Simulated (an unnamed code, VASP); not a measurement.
# ZrS2 in two plane-wave programs

One calculation is typed for both programs; each brings its own data sets and cutoff. How far apart do they land?

Calculated with the unnamed code; plane waves, with VASP 6.6.1 beside it; band structure at PBE and single point at PBE.

## 1. The starting structure

It takes space group P-3m1 (No. 164, trigonal). The conventional cell has a = 3.630 Å, b = 3.630 Å, c = 5.850 Å, α = 90.00°, β = 90.00°, γ = 120.00°. Zr has 6 S at 2.56 Å nearest. S has 3 Zr at 2.56 Å nearest. Farther neighbours and most contacts between anions are not listed.

## 2. VASP: band structure, PBE

The same path points are solved in both programs, so levels can be compared one by one.

Lines of VASP's logs that name or quote its potential files are left out.

File INCAR:

```
SYSTEM = ZrS2
PREC = Accurate
ENCUT = 370
EDIFF = 1E-08
NELM = 100
ISMEAR = 0
SIGMA = 0.01
LREAL = .FALSE.
ALGO = Normal
GGA = PE
NBANDS = 18
LASPH = .TRUE.
LORBIT = 11
LWAVE = .TRUE.
LCHARG = .FALSE.
KPAR = 8
```

File POSCAR:

```
ZrS2
1.0
    3.6299990406      0.0000000000      0.0000000000
   -1.8149995203      3.1436713848      0.0000000000
    0.0000000000      0.0000000000      5.8500000000
Zr S
1 2
Direct
    0.0000000000      0.0000000000      0.0000000000
    0.6666666667      0.3333333333      0.7494213467
    0.3333333333      0.6666666667      0.2505786533
```

File KPOINTS:

```
Automatic mesh
0
Gamma
6 6 4
0 0 0
```

File KPOINTS_OPT:

```
Line mode
12
Line-mode
Reciprocal
  0.00000000   0.00000000   0.00000000 GAMMA
  0.50000000   0.00000000   0.00000000 M

  0.50000000   0.00000000   0.00000000 M
  0.33333333   0.33333333   0.00000000 K

  0.33333333   0.33333333   0.00000000 K
  0.00000000   0.00000000   0.00000000 GAMMA

  0.00000000   0.00000000   0.00000000 GAMMA
  0.00000000   0.00000000   0.50000000 A

  0.00000000   0.00000000   0.50000000 A
  0.50000000   0.00000000   0.50000000 L

  0.50000000   0.00000000   0.50000000 L
  0.33333333   0.33333333   0.50000000 H

  0.33333333   0.33333333   0.50000000 H
  0.00000000   0.00000000   0.50000000 A

  0.50000000   0.00000000   0.50000000 L
  0.50000000   0.00000000   0.00000000 M

  0.33333333   0.33333333   0.00000000 K
  0.33333333   0.33333333   0.50000000 H
```

PAW data sets: Zr_sv_GW and S_GW (PBE family, release 64).

Command:

```sh
> mpirun -np 8 vasp_std
```

Numbers of over 12 decimals in the logs are rounded to 6 here.

The log of the run:

```text
[banner, memory and clock lines left out]
running    8 mpi-ranks, on    1 nodes
 distrk:  each k-point on    1 cores,    8 groups
 distr:  one band on    1 cores,    1 groups

 POSCAR found type information on POSCAR ZrS
 POSCAR found :  2 types and       3 ions
|                                                                             |
|           W    W    AA    RRRRR   N    N  II  N    N   GGGG   !!!           |
|           W    W   A  A   R    R  NN   N  II  NN   N  G    G  !!!           |
|           W    W  A    A  R    R  N N  N  II  N N  N  G       !!!           |
|           W WW W  AAAAAA  RRRRR   N  N N  II  N  N N  G  GGG   !            |
|           WW  WW  A    A  R   R   N   NN  II  N   NN  G    G                |
|           W    W  A    A  R    R  N    N  II  N    N   GGGG   !!!           |
|                                                                             |
|     For optimal performance we recommend to set                             |
|       NCORE = 2 up to number-of-cores-per-socket                            |
|     NCORE specifies how many cores store one orbital (NPAR=cpu/NCORE).      |
|     This setting can greatly improve the performance of VASP for DFT.       |
|     The default, NCORE=1 might be grossly inefficient on modern             |
|     multi-core architectures or massively parallel machines. Do your        |
|     Unfortunately you need to use the default for GW and RPA                |
|     calculations (for HF NCORE is supported but not extensively tested      |
|     yet).                                                                   |
|                                                                             |

 LDA part: xc-table for (Slater+PW92), standard interpolation
 POSCAR, INCAR and KPOINTS ok, starting setup
 FFT: planning ... GRIDC
 FFT: planning ... GRID_SOFT
 FFT: planning ... GRID
 WAVECAR not read
 entering main loop
       N       E                     dE             d eps       ncg     rms          rms(c)
DAV:   1     0.137362268928E+03    0.13736E+03   -0.98323E+03   864   0.950E+02
DAV:   2    -0.152966683458E+02   -0.15266E+03   -0.14975E+03  1354   0.278E+02
DAV:   3    -0.262248426881E+02   -0.10928E+02   -0.10900E+02  1144   0.734E+01
DAV:   4    -0.265589409070E+02   -0.33410E+00   -0.33395E+00  1468   0.147E+01
DAV:   5    -0.265622016371E+02   -0.32607E-02   -0.32605E-02  1202   0.122E+00    0.748E+00
DAV:   6    -0.232131737816E+02    0.33490E+01   -0.10248E+01  1146   0.170E+01    0.280E+00
DAV:   7    -0.231242648717E+02    0.88909E-01   -0.97880E-01  1106   0.603E+00    0.161E+00
DAV:   8    -0.231121547807E+02    0.12110E-01   -0.12817E-01  1272   0.226E+00    0.553E-01
DAV:   9    -0.231143446981E+02   -0.21899E-02   -0.22305E-02  1180   0.972E-01    0.172E-01
DAV:  10    -0.231141215183E+02    0.22318E-03   -0.51691E-03  1330   0.431E-01    0.655E-02
DAV:  11    -0.231140703609E+02    0.51157E-04   -0.88247E-04  1212   0.185E-01    0.201E-02
DAV:  12    -0.231140683218E+02    0.20391E-05   -0.10576E-04  1100   0.645E-02    0.616E-03
DAV:  13    -0.231140706549E+02   -0.23331E-05   -0.11001E-05  1304   0.214E-02    0.384E-03
DAV:  14    -0.231140701013E+02    0.55364E-06   -0.40757E-06  1184   0.116E-02    0.537E-04
DAV:  15    -0.231140701744E+02   -0.73107E-07   -0.28078E-07  1194   0.389E-03    0.184E-04
DAV:  16    -0.231140701896E+02   -0.15248E-07   -0.20515E-08  1080   0.104E-03    0.780E-05
DAV:  17    -0.231140701891E+02    0.47498E-09   -0.21663E-09   594   0.338E-04
   1 F= -.23114070E+02 E0= -.23114070E+02  d E =-.105884-165
 Start KPOINTS_OPT (optional k-point list driver)
k-point batch [1-24\108]
       N       E                     dE             ncg
DAV:   1    -0.137966654287E+04   -0.13702E+05      864
DAV:   2    -0.499090186360E+04   -0.36112E+04     1292
DAV:   3    -0.524582465627E+04   -0.25492E+03     1182
DAV:   4    -0.525425476455E+04   -0.84301E+01     1414
DAV:   5    -0.525433587384E+04   -0.81109E-01     1252
DAV:   6    -0.525433873065E+04   -0.28568E-02     1414
DAV:   7    -0.525433875681E+04   -0.26164E-04     1252
DAV:   8    -0.525433875773E+04   -0.91650E-06     1390
DAV:   9    -0.525433875774E+04   -0.79126E-08     1108
[...]
k-point batch [97-108\108]
       N       E                     dE             ncg
DAV:   1     0.795668322623E+04   -0.10121E+05      432
DAV:   2     0.623000765550E+04   -0.17267E+04      630
DAV:   3     0.611172899945E+04   -0.11828E+03      600
DAV:   4     0.610759798979E+04   -0.41310E+01      662
DAV:   5     0.610755248857E+04   -0.45501E-01      612
DAV:   6     0.610755090128E+04   -0.15873E-02      688
DAV:   7     0.610755088944E+04   -0.11835E-04      600
DAV:   8     0.610755088907E+04   -0.37151E-06      688
DAV:   9     0.610755088907E+04   -0.30113E-08      506
 writing wavefunctions
```

Hardware: 8 MPI ranks of AMD EPYC 7R43 (Zen 3), shared host.

OUTCAR, selected parts (step 2):

```text
ion  position               nearest neighbor table
   1  0.000  0.000  0.000-
   2  0.667  0.333  0.749-
   3  0.333  0.667  0.251-

  LATTYP: Found a hexagonal cell.
 ALAT       =     3.6299990406
 C/A-ratio  =     1.6115706739

 Subroutine GETGRP returns: Found 12 space group operations
 (whereof 12 operations were pure point group operations)

The static configuration has the point symmetry D_3d.

 Found     24 irreducible k-points:

   k-points           NKPTS =     24   k-points in BZ     NKDIM =     24   number of bands    NBANDS=     18

   dimension x,y,z NGX =    24 NGY =   24 NGZ =   40
   dimension x,y,z NGXF=    48 NGYF=   48 NGZF=   80

   ENCUT  =  370.0 eV  27.19 Ry    5.21 a.u.   5.69  5.69  9.18*2*pi/ulx,y,z

   NELECT =      24.0000    total number of electrons

 k-points in reciprocal lattice and weights: Automatic mesh
   0.00000000  0.00000000  0.00000000       0.007
   0.16666667  0.00000000  0.00000000       0.042
   0.33333333  0.00000000  0.00000000       0.042
   0.50000000  0.00000000  0.00000000       0.021
   0.16666667  0.16666667  0.00000000       0.042
   0.33333333  0.16666667  0.00000000       0.083
   0.33333333  0.33333333  0.00000000       0.014
   0.00000000  0.00000000  0.25000000       0.014
   0.16666667  0.00000000  0.25000000       0.042
[...]
0.33333333  0.16666667  0.50000000       0.083
   0.33333333  0.33333333  0.50000000       0.014

 average (electrostatic) potential at core
       1-102.9272       2 -88.9648       3 -88.9648

 E-fermi :   5.0747

 k-point     1 :       0.0000    0.0000    0.0000
  band No.  band energies     occupation
    ...
      8       2.0768      2.00000
      9       2.0768      2.00000
     10       4.7790      2.00000
     11       4.7790      2.00000
     12       4.8818      2.00000
     13       6.4255      0.00000
     14       6.4255      0.00000
     15       7.0970      0.00000
     16       9.6952      0.00000
     17       9.6952      0.00000
    ...

 k-point     2 :       0.1667    0.0000    0.0000
  band No.  band energies     occupation
    ...
      8       1.8375      2.00000
      9       2.2323      2.00000
     10       3.2863      2.00000
     11       4.1610      2.00000
     12       4.7641      2.00000
     13       6.4181      0.00000
     14       7.1434      0.00000
     15       7.4375      0.00000
     16       9.4498      0.00000
     17       9.7181      0.00000
    ...

 k-point     3 :       0.3333    0.0000    0.0000
  band No.  band energies     occupation
    ...
      8       1.6590      2.00000
      9       2.0202      2.00000
     10       2.3958      2.00000
     11       3.6615      2.00000
     12       3.7404      2.00000
     13       6.0398      0.00000
     14       7.8796      0.00000
     15       8.1970      0.00000
     16      10.2305      0.00000
     17      10.3319      0.00000
    ...

  Total        1.2152355      1.2152355      0.7966077      0.0000000      0.0000000      0.0000000
  in kB       29.1656392     29.1656392     19.1185774      0.0000000      0.0000000      0.0000000
  external PRESSURE =      25.8166186 kB  Pullay stress =       0.0000000 kB

  energy-cutoff  :      370.00
  volume of cell :       66.76
      direct lattice vectors                 reciprocal lattice vectors
     3.629999041  0.000000000  0.000000000     0.275482166  0.159049703  0.000000000
    -1.814999520  3.143671385  0.000000000     0.000000000  0.318099406  0.000000000
     0.000000000  0.000000000  5.850000000     0.000000000  0.000000000  0.170940171

 POSITION                                       TOTAL-FORCE (eV/Angst)
 -----------------------------------------------------------------------------------
      0.00000      0.00000      0.00000         0.000000      0.000000      0.000000
      1.81500      1.04789      4.38411        -0.000000      0.000000      0.006840
     -0.00000      2.09578      1.46589         0.000000     -0.000000     -0.006840
 -----------------------------------------------------------------------------------
    total drift:                                0.000000     -0.000000     -0.000000

  FREE ENERGIE OF THE ION-ELECTRON SYSTEM (eV)
  ---------------------------------------------------
  free  energy   TOTEN  =       -23.1140701891 eV

  energy  without entropy=      -23.1140701891  energy(sigma->0) =      -23.11407019

 total charge
# of ion       s       p       d       f       tot
--------------------------------------------------
    1        2.415   5.779   0.991   0.018   9.204
    2        1.333   2.379   0.029   0.000   3.742
    3        1.333   2.379   0.029   0.000   3.742
--------------------------------------------------
tot          5.080  10.538   1.050   0.018  16.687

[... 3 further parts left out ...]
```

The run ends at a pressure of 2.58 GPa, with forces up to 0.0068 eV/Å.

## 3. The unnamed code: band structure, PBE

The unnamed code runs on its default PAW (the set named soft_2) files.

The same cell, functional, mesh and smearing now go to the unnamed code, which takes its cutoff from its data sets.

File input.yaml:

```yaml
crystal:
  lattice:
    - [3.6299990406, 0.0, 0.0]
    - [-1.8149995203, 3.1436713848, 0.0]
    - [0.0, 0.0, 5.85]
  atoms:
    - { symbol: Zr, position: [0.0, 0.0, 0.0] }
    - { symbol: S, position: [0.6666666667, 0.3333333333, 0.7494213467] }
    - { symbol: S, position: [0.3333333333, 0.6666666667, 0.2505786533] }
hamiltonian:
  xc: pbe
  pseudopotentials: { kind: paw }
kpoints:
  mp_grid: { grid: [6, 6, 4] }
  band_path:
    path:
      - [0.0, 0.0, 0.0]
      - [0.13636, 0.0, 0.0]
      - [0.31818, 0.0, 0.0]
      - [0.5, 0.0, 0.0]
      - [0.4697, 0.06061, 0.0]
      - [0.40909, 0.18182, 0.0]
      - [0.34848, 0.30303, 0.0]
      - [0.30303, 0.30303, 0.0]
      - [0.18182, 0.18182, 0.0]
      - [0.06061, 0.06061, 0.0]
      - [0.0303, 0.0303, 0.0]
      - [0.0, 0.0, 0.0]
      - [0.0, 0.0, 0.18182]
      - [0.0, 0.0, 0.36364]
      - [0.0, 0.0, 0.5]
      - [0.13636, 0.0, 0.5]
      - [0.31818, 0.0, 0.5]
      - [0.5, 0.0, 0.5]
      - [0.4697, 0.06061, 0.5]
      - [0.40909, 0.18182, 0.5]
      - [0.34848, 0.30303, 0.5]
      - [0.30303, 0.30303, 0.5]
      - [0.18182, 0.18182, 0.5]
      - [0.06061, 0.06061, 0.5]
      - [0.5, 0.0, 0.5]
      - [0.5, 0.0, 0.31818]
      - [0.5, 0.0, 0.13636]
      - [0.5, 0.0, 0.0]
      - [0.33333, 0.33333, 0.13636]
      - [0.33333, 0.33333, 0.31818]
      - [0.33333, 0.33333, 0.5]
    npoints: 1
scf:
  occupations: { method: gaussian, width: 0.01 }
  n_extra_bands: 7
output:
  forces: true
  stress: true
  eigenvalues: true
```

Command:

```sh
> dft run input.yaml --threads 2 --pin off --max-ram 4608MiB --backend cpu --events-out ev --progress --plain --runs-dir out
```

The log of the run:

```text
scf.n_extra_bands = 7 over 12 filled bands (N_el = 24.0): the run solves 19 bands
Engine: dft, aarch64-unknown-linux-gnu
Pseudopotentials: kind: paw
Pseudopotential: Zr, paw, valence charge 12, recommended cutoff 420 eV (normal), Zr.paw
Pseudopotential: S, paw, valence charge 6, recommended cutoff 420 eV (normal), S.paw
Functional definition: PBE
  parameter kappa = 0.804
  parameter beta = 0.066725
  exchange = pbe_x(kappa = kappa, mu = beta*pi^2/3)
  correlation = pbe_c(beta = beta)
Crystal: 3 atoms, lattice volume = 66.757 Å³
Basis set: ecut = 420 eV, 1303 PW (Γ), exchange–correlation on 50×50×80 points (8 copies of the dense FFT grid, shifted against one another)
Bands: 19, of which v1, the nominal top of the filled ones, is band 12 counted from 1 (11 counted from 0)
Symmetry: 12 space group operations
Space group: P-3m1 (ITA 164), of the structure as read, at distance tolerance 4.1e-5 Å
k-points: 24 of 144
Non-local potential: Zr, projectors of the file, l = 0: 3, l = 1: 2, l = 2: 2, l = 3: 2
Non-local potential: S, projectors of the file, l = 0: 2, l = 1: 2, l = 2: 2
PAW form: soft (Blöchl's): semilocal exchange-correlation on the pseudo side does not see the compensation charge
PAW one-centre angular grid: Zr, 590 points (default); XC on 64 Gauss nodes
PAW one-centre angular grid: S, 110 points (default); XC on 64 Gauss nodes
Initial density: superposition of atomic densities (neutral atoms: chi_scale 0, normalization atom), corrected by the library's trained network
Initial wavefunctions: pseudopotential atomic-orbital guess
Functional: x = pbe(κ = 0.804, μ = 0.219515), c = pbe(β = 0.066725)
SCF iter   1: F=—  HF=-5992.588787 eV  |F-HF|=—  |Δ(HF+E_count)|=         —  Δρ=1.27e-3  dr2=1.37e-3  ethr=1.77e-3  ⟨swp⟩=6.2  Hψ=2540  notcnv=0
preconditioner: auto → Resta (q_TF=auto, 2.301 Å⁻¹)  ε∞=4.6  [insulator: Δε(μ)=0.779 eV  Ē_g=9.527 eV  σ=0.010 eV  W_gap=1.00  n_scr=22 (ndim 8)  ℏωp=18.2 eV  f_vac=0.013  D(μ)=0.00/eV (n_scr^D=0)  ε∞_Penn≈4.6]
SCF iter   2: F=—  HF=-5992.587860 eV  |F-HF|=—  |Δ(HF+E_count)|=   9.27e-4  Δρ=6.68e-4  dr2=3.39e-4  ethr=5.69e-6  ⟨swp⟩=2.3  Hψ=1034  notcnv=0  defer=44
SCF iter   3: F=—  HF=-5992.588046 eV  |F-HF|=—  |Δ(HF+E_count)|=   1.87e-4  Δρ=1.58e-4  dr2=3.24e-5  ethr=1.41e-6  ⟨swp⟩=2.0  Hψ=685  notcnv=0  defer=44
SCF iter   4: F=—  HF=-5992.588137 eV  |F-HF|=—  |Δ(HF+E_count)|=   9.05e-5  Δρ=1.04e-4  dr2=2.00e-5  ethr=1.35e-7  ⟨swp⟩=2.0  Hψ=557  notcnv=0  defer=44
SCF iter   5: F=—  HF=-5992.588136 eV  |F-HF|=—  |Δ(HF+E_count)|=   1.09e-6  Δρ=6.79e-5  dr2=8.44e-6  ethr=8.33e-8  ⟨swp⟩=1.0  Hψ=412  notcnv=0  defer=44
SCF iter   6: F=—  HF=-5992.588135 eV  |F-HF|=—  |Δ(HF+E_count)|=   9.60e-7  Δρ=3.17e-5  dr2=1.80e-6  ethr=3.52e-8  ⟨swp⟩=1.0  Hψ=412  notcnv=0  defer=44
SCF iter   7: F=-5992.588135 eV  HF=-5992.588135 eV  |F-HF|=3.55e-9  |Δ(HF+E_count)|=   2.87e-7  Δρ=2.44e-6  dr2=8.95e-9  ethr=4.17e-10  ⟨swp⟩=8.0  Hψ=2229  notcnv=0
SCF 1 converged in 7 iterations: F = -5992.588135 eV  dr2 = 8.95e-9
  greatest PAW one-centre occupation: 0.995 electrons in one spin orbital (limit 2), on the Zr atom at site 0 (counted from 0), in its partial waves of l = 0
NSCF: frozen V_eff on 31 k-points
SCF converged after 7 iterations
Free energy (F): -5992.588135 eV
Harris-Foulkes:  -5992.588135 eV  (|F-HF|=3.55e-9)
Internal energy: -5992.588135 eV  (E = F + TS)
E sigma→0 (E₀):  -5992.588135 eV
Fermi energy:    7.770804 eV
--- Per-component energies (eV) ---
  E_band       = -158.849505
  E_kinetic    = 547.558201
  E_local      = -1272.879646  (includes V_loc(G=0)·N_el)
  E_nonlocal   = 134.660196
  E_hartree    = 444.241992
  E_xc         = -357.204868
  E_vxc        = -367.425516  (∫ρ·V_xc dr)
  E_paw        = -4153.871417  (= ΣΔE_a)
  E_vpaw       = -89.243888  (= ΣTr[D̂ρ^β])
  E_aug_tail   = 0.000027  (compensation charges beyond the density's cutoff)
  E_ewald      = -1335.092618
  E_smearing   = -0.000000  (= −TS)
  E_closure    = -0.000000  (closes the sum)
  Σ components = -5992.588135   (vs F -5992.588135, Δ=0.00e0)
--- Forces (eV/Å), atoms counted from 1 ---
  atom   1  Zr     0.00000000    -0.00000000     0.00000000
  atom   2  S      0.00000000     0.00000000     0.01332534
  atom   3  S     -0.00000000    -0.00000000    -0.01332534
  max |Σ_I F_I| component: 9.25e-18 eV/Å
--- Stress (GPa, compression-positive) ---
        2.957852       0.000000       0.000000
        0.000000       2.957852      -0.000000
        0.000000      -0.000000       1.961947
  P = ⅓ Tr σ = 2.6259 GPa (26.259 kbar)
--- Band table (eV; the first three rows and the last of 24) ---
  k-point 0: bands = [... 8 lower, 4.5780, 7.2814, 7.2814, 7.3839, 8.9255, 8.9255, 9.5966, 12.1958, ... 3 higher]
  k-point 1: bands = [... 8 lower, 4.6006, 6.4720, 7.2003, 7.2003, 8.9058, 8.9058, 9.8883, 12.4031, ... 3 higher]
  k-point 2: bands = [... 8 lower, 4.6242, 5.4340, 7.1215, 7.1215, 8.8856, 8.8856, 10.0275, 12.6264, ... 3 higher]
  k-point 23: bands = [... 8 lower, 4.2613, 5.2480, 5.4860, 5.4860, 9.7490, 10.1878, 10.1878, 13.0341, ... 3 higher]
```

The job ended after 1.8 s (2 threads of Arm Neoverse V1, shared host; peak memory 0.32 GiB; 3.4 s of CPU time).

## 4. Differences

Known differences besides the potentials themselves: the cutoff is 420 eV in the unnamed code and 370 eV in VASP. Total energies have different zeros and are not compared.

Both answers:

| quantity | unnamed code | VASP | difference |
| --- | --- | --- | --- |
| gap over the path points (eV) | 0.767 | 0.768 | -0.002 |

Levels at points of the path, from each program's valence-band top (eV; 4 filled, then empty):

| k (reciprocal lattice) | unnamed code | VASP |
| --- | --- | --- |
| 0.000 0.000 0.000 | -2.81 -0.11 -0.11 -0.01 1.53 1.53 2.21 | -2.81 -0.11 -0.11 -0.01 1.54 1.54 2.21 |
| 0.136 0.000 0.000 | -2.70 -1.22 -0.58 -0.05 1.58 2.08 2.44 | -2.70 -1.22 -0.58 -0.05 1.58 2.08 2.44 |
| 0.318 0.000 0.000 | -2.90 -2.50 -1.21 -1.03 1.18 2.94 3.24 | -2.90 -2.50 -1.21 -1.03 1.18 2.94 3.24 |
| 0.500 0.000 0.000 | -2.61 -2.53 -1.97 -1.27 0.98 3.33 3.67 | -2.61 -2.53 -1.97 -1.27 0.98 3.33 3.68 |
| 0.470 0.061 0.000 | -2.59 -2.38 -1.91 -1.46 1.14 3.30 3.63 | -2.59 -2.38 -1.91 -1.46 1.14 3.31 3.63 |
| 0.409 0.182 0.000 | -2.50 -2.33 -2.23 -1.60 1.86 3.21 3.32 | -2.50 -2.33 -2.23 -1.60 1.86 3.21 3.33 |
| 0.348 0.303 0.000 | -3.35 -2.19 -2.18 -1.50 2.24 3.16 3.20 | -3.35 -2.19 -2.18 -1.50 2.25 3.16 3.20 |
| 0.303 0.303 0.000 | -3.24 -2.22 -2.20 -1.49 2.23 3.10 3.24 | -3.24 -2.22 -2.20 -1.49 2.23 3.10 3.25 |
| 0.182 0.182 0.000 | -3.19 -2.35 -1.90 -0.76 1.81 2.47 3.44 | -3.19 -2.35 -1.90 -0.76 1.81 2.47 3.45 |
| 0.061 0.061 0.000 | -2.75 -0.82 -0.47 -0.01 1.74 1.77 2.35 | -2.75 -0.82 -0.47 -0.01 1.74 1.77 2.35 |

At this near-relaxed geometry the largest component of a force difference is 6 meV/Å. Among the levels compared at these points, filled levels agree within 1 meV and empty ones within 4 meV. Not compared: the pressure (VASP's GW data sets at this cutoff don't carry it).

## 5. What the set-up changes

Further runs change the set-up of one program: the unnamed code's method, potentials or start, or VASP's data sets, cutoff or form of LDA. The table gives the unnamed code less VASP for each quantity, since a change that brings one quantity closer may part another.

| run | r.m.s. force difference (meV/Å) | gap over the path points (eV) |
| --- | --- | --- |
| as above | 3.1 | -0.0018 |
| unnamed code's all-electron LAPW method | 2.0 | -8.0e-4 |

The further unnamed-code run took 12 s on 2 threads of Arm Neoverse V1, shared host.

(Part 1 of 2 ends here.)

[Lines on the potential files, build, host, timing and source positions are cut from VASP's logs without a mark.]

[Logs are printed without paths, hosts, clocks, repeated set-up lines and the standing remarks that a program may print on its own settings, such as how far it seeks lower states.]

[Hosts, paths, dates, database ids (printed as entryN), source tags and the programs' standing remarks are cut or masked in the printed files.]
